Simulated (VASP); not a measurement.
# RbMgF3 in VASP 6.6.1, single-point calculation

INCAR

```
NSW = 0
EDIFF = 1E-8
NBANDS = 24
ISIF = 2
IBRION = -1
LREAL = .FALSE.
ISMEAR = -1
PREC = Accurate
LASPH = .TRUE.
NELM = 120
LWAVE = .FALSE.
LCHARG = .FALSE.
GGA = PE
ENCUT = 520
SIGMA = 0.02
```

KPOINTS

```
KPOINTS created by Atomic Simulation Environment
0
Gamma
6 6 6
0 0 0
```

POSCAR

```
Rb Mg F
 1.0000000000000000
     4.0593820841000001    0.0000000000000000    0.0000000000000000
     0.0000000000000000    4.2461136599999998    0.0000000000000000
     0.0000000000000000    0.0000000000000000    4.0593820841000001
 Rb  Mg  F
   1   1   3
Cartesian
  0.0000000000000000  0.0000000000000000  0.0000000000000000
  2.0296910420500001  2.1230568299999999  2.0296910420500001
  0.0000000000000000  2.1230568299999999  2.0296910420500001
  2.0296910420500001  0.0000000000000000  2.0296910420500001
  2.0296910420500001  2.1230568299999999  0.0000000000000000
```

The recommended PBE PAW datasets give the neutral cell 32 valence electrons.

Command

```
mpirun -np 1 vasp_std
```

OSZICAR

```
N       E                     dE             d eps       ncg     rms          rms(c)
DAV:   1     0.176823427861E+03    0.17682E+03   -0.17204E+04  1920   0.127E+03
DAV:   2    -0.175854994804E+02   -0.19441E+03   -0.18781E+03  2600   0.281E+02
DAV:   3    -0.262440608374E+02   -0.86586E+01   -0.86301E+01  2552   0.570E+01
DAV:   4    -0.264221929286E+02   -0.17813E+00   -0.17812E+00  2608   0.720E+00
DAV:   5    -0.264235640126E+02   -0.13711E-02   -0.13711E-02  2576   0.504E-01    0.922E+00
DAV:   6    -0.241028154297E+02    0.23207E+01   -0.72564E+00  2280   0.222E+01    0.451E+00
DAV:   7    -0.241132181618E+02   -0.10403E-01   -0.45265E-01  2200   0.393E+00    0.230E+00
DAV:   8    -0.241098357125E+02    0.33824E-02   -0.57940E-02  2416   0.217E+00    0.582E-01
DAV:   9    -0.241108154049E+02   -0.97969E-03   -0.11652E-02  2392   0.794E-01    0.135E-01
DAV:  10    -0.241112548174E+02   -0.43941E-03   -0.88722E-04  2392   0.186E-01    0.282E-02
DAV:  11    -0.241113190977E+02   -0.64280E-04   -0.72408E-05  2592   0.577E-02    0.156E-02
DAV:  12    -0.241113203100E+02   -0.12122E-05   -0.22122E-06  2392   0.116E-02    0.737E-03
DAV:  13    -0.241113220618E+02   -0.17518E-05   -0.18668E-06  2128   0.103E-02    0.578E-04
DAV:  14    -0.241113221439E+02   -0.82150E-07   -0.41674E-08  2648   0.129E-03    0.465E-04
DAV:  15    -0.241113221492E+02   -0.53005E-08   -0.17927E-08  2048   0.959E-04
   1 F= -.24111322E+02 E0= -.24111322E+02  d E =-.421618E-12
```

From OUTCAR

```
k-points           NKPTS =     40   k-points in BZ     NKDIM =     40   number of bands    NBANDS=     24

   NELECT =      32.0000    total number of electrons

   dimension x,y,z NGX =    30 NGY =   32 NGZ =   30
   dimension x,y,z NGXF=    60 NGYF=   64 NGZF=   60

  energy-cutoff  :      520.00
  volume of cell :       69.97
      direct lattice vectors                 reciprocal lattice vectors
     4.059382084  0.000000000  0.000000000     0.246342911  0.000000000  0.000000000
     0.000000000  4.246113660  0.000000000     0.000000000  0.235509475  0.000000000
     0.000000000  0.000000000  4.059382084     0.000000000  0.000000000  0.246342911

 k-points in reciprocal lattice and weights: KPOINTS created by Atomic Simulation Env
   0.00000000  0.00000000  0.00000000       0.005
   0.16666667  0.00000000  0.00000000       0.019
   0.33333333  0.00000000  0.00000000       0.019
   0.50000000  0.00000000  0.00000000       0.009
   0.00000000  0.16666667  0.00000000       0.009
   0.16666667  0.16666667  0.00000000       0.037
   0.33333333  0.16666667  0.00000000       0.037
   0.50000000  0.16666667  0.00000000       0.019
   ...

 E-fermi :  -1.2097

 k-point     1 :       0.0000    0.0000    0.0000
  band No.  band energies     occupation
      1     -23.9258      2.00000
      2     -21.5284      2.00000
      3     -21.1281      2.00000
      4     -20.9580      2.00000
      5      -8.1003      2.00000
      6      -8.0142      2.00000
      7      -8.0142      2.00000
      8      -3.8543      2.00000
      9      -3.8543      2.00000
     10      -3.6729      2.00000
     11      -2.3428      2.00000
     12      -2.2437      2.00000
     13      -2.2437      2.00000
     14      -1.9353      2.00000
     15      -1.8943      2.00000
     16      -1.8943      2.00000
     17       5.2210      0.00000
     18       7.9169      0.00000
     19       8.1278      0.00000
     20      10.4610      0.00000
     21      10.4610      0.00000
     22      10.8468      0.00000
     23      11.5801      0.00000
     24      13.9971      0.00000

 k-point     2 :       0.1667    0.0000    0.0000
  band No.  band energies     occupation
      1     -23.9034      2.00000
      2     -21.5125      2.00000
      3     -21.1534      2.00000
      4     -20.9683      2.00000
      5      -8.0623      2.00000
      6      -8.0186      2.00000
      7      -7.9768      2.00000
      8      -3.8724      2.00000
      9      -3.8410      2.00000
     10      -3.6781      2.00000
     11      -2.3915      2.00000
     12      -2.3237      2.00000
     13      -2.3088      2.00000
     14      -2.1284      2.00000
     15      -1.9906      2.00000
     16      -1.9575      2.00000
     17       5.7185      0.00000
     18       8.2556      0.00000
     19       8.4452      0.00000
     20      10.5313      0.00000
     21      10.6326      0.00000
     22      10.9538      0.00000
     23      11.5676      0.00000
     24      14.1402      0.00000

 ...

  Total        0.5487281     -0.7408222      0.5487281     -0.0000000      0.0000000      0.0000000
  in kB       12.5648208    -16.9634077     12.5648208     -0.0000000      0.0000000      0.0000000
  external PRESSURE =       2.7220780 kB  Pullay stress =       0.0000000 kB

 POSITION                                       TOTAL-FORCE (eV/Angst)
 -----------------------------------------------------------------------------------
      0.00000      0.00000      0.00000         0.000000      0.000000      0.000000
      2.02969      2.12306      2.02969         0.000000      0.000000      0.000000
      0.00000      2.12306      2.02969         0.000000      0.000000      0.000000
      2.02969      0.00000      2.02969         0.000000      0.000000      0.000000
      2.02969      2.12306      0.00000         0.000000      0.000000      0.000000
 -----------------------------------------------------------------------------------
    total drift:                                0.000000      0.000000     -0.000000

  FREE ENERGIE OF THE ION-ELECTRON SYSTEM (eV)
  ---------------------------------------------------
  free  energy   TOTEN  =       -24.1113221492 eV

  energy  without entropy=      -24.1113221492  energy(sigma->0) =      -24.11132215
```

It converged. Results: gap between bands v and c on the k mesh 6.94 eV; least direct gap on the k mesh 7.12 eV; pressure 0.3 GPa. Band v is the last that the valence electrons fill when counted band by band, and c is the next.

On sound settings PBE gives a gap of 6.94 eV on its mesh and a pressure of 0.3 GPa for the intended cell.

The run took about 44 s on one core of a shared host (Intel Xeon Platinum 8488C) and held 0.21 GiB at most.
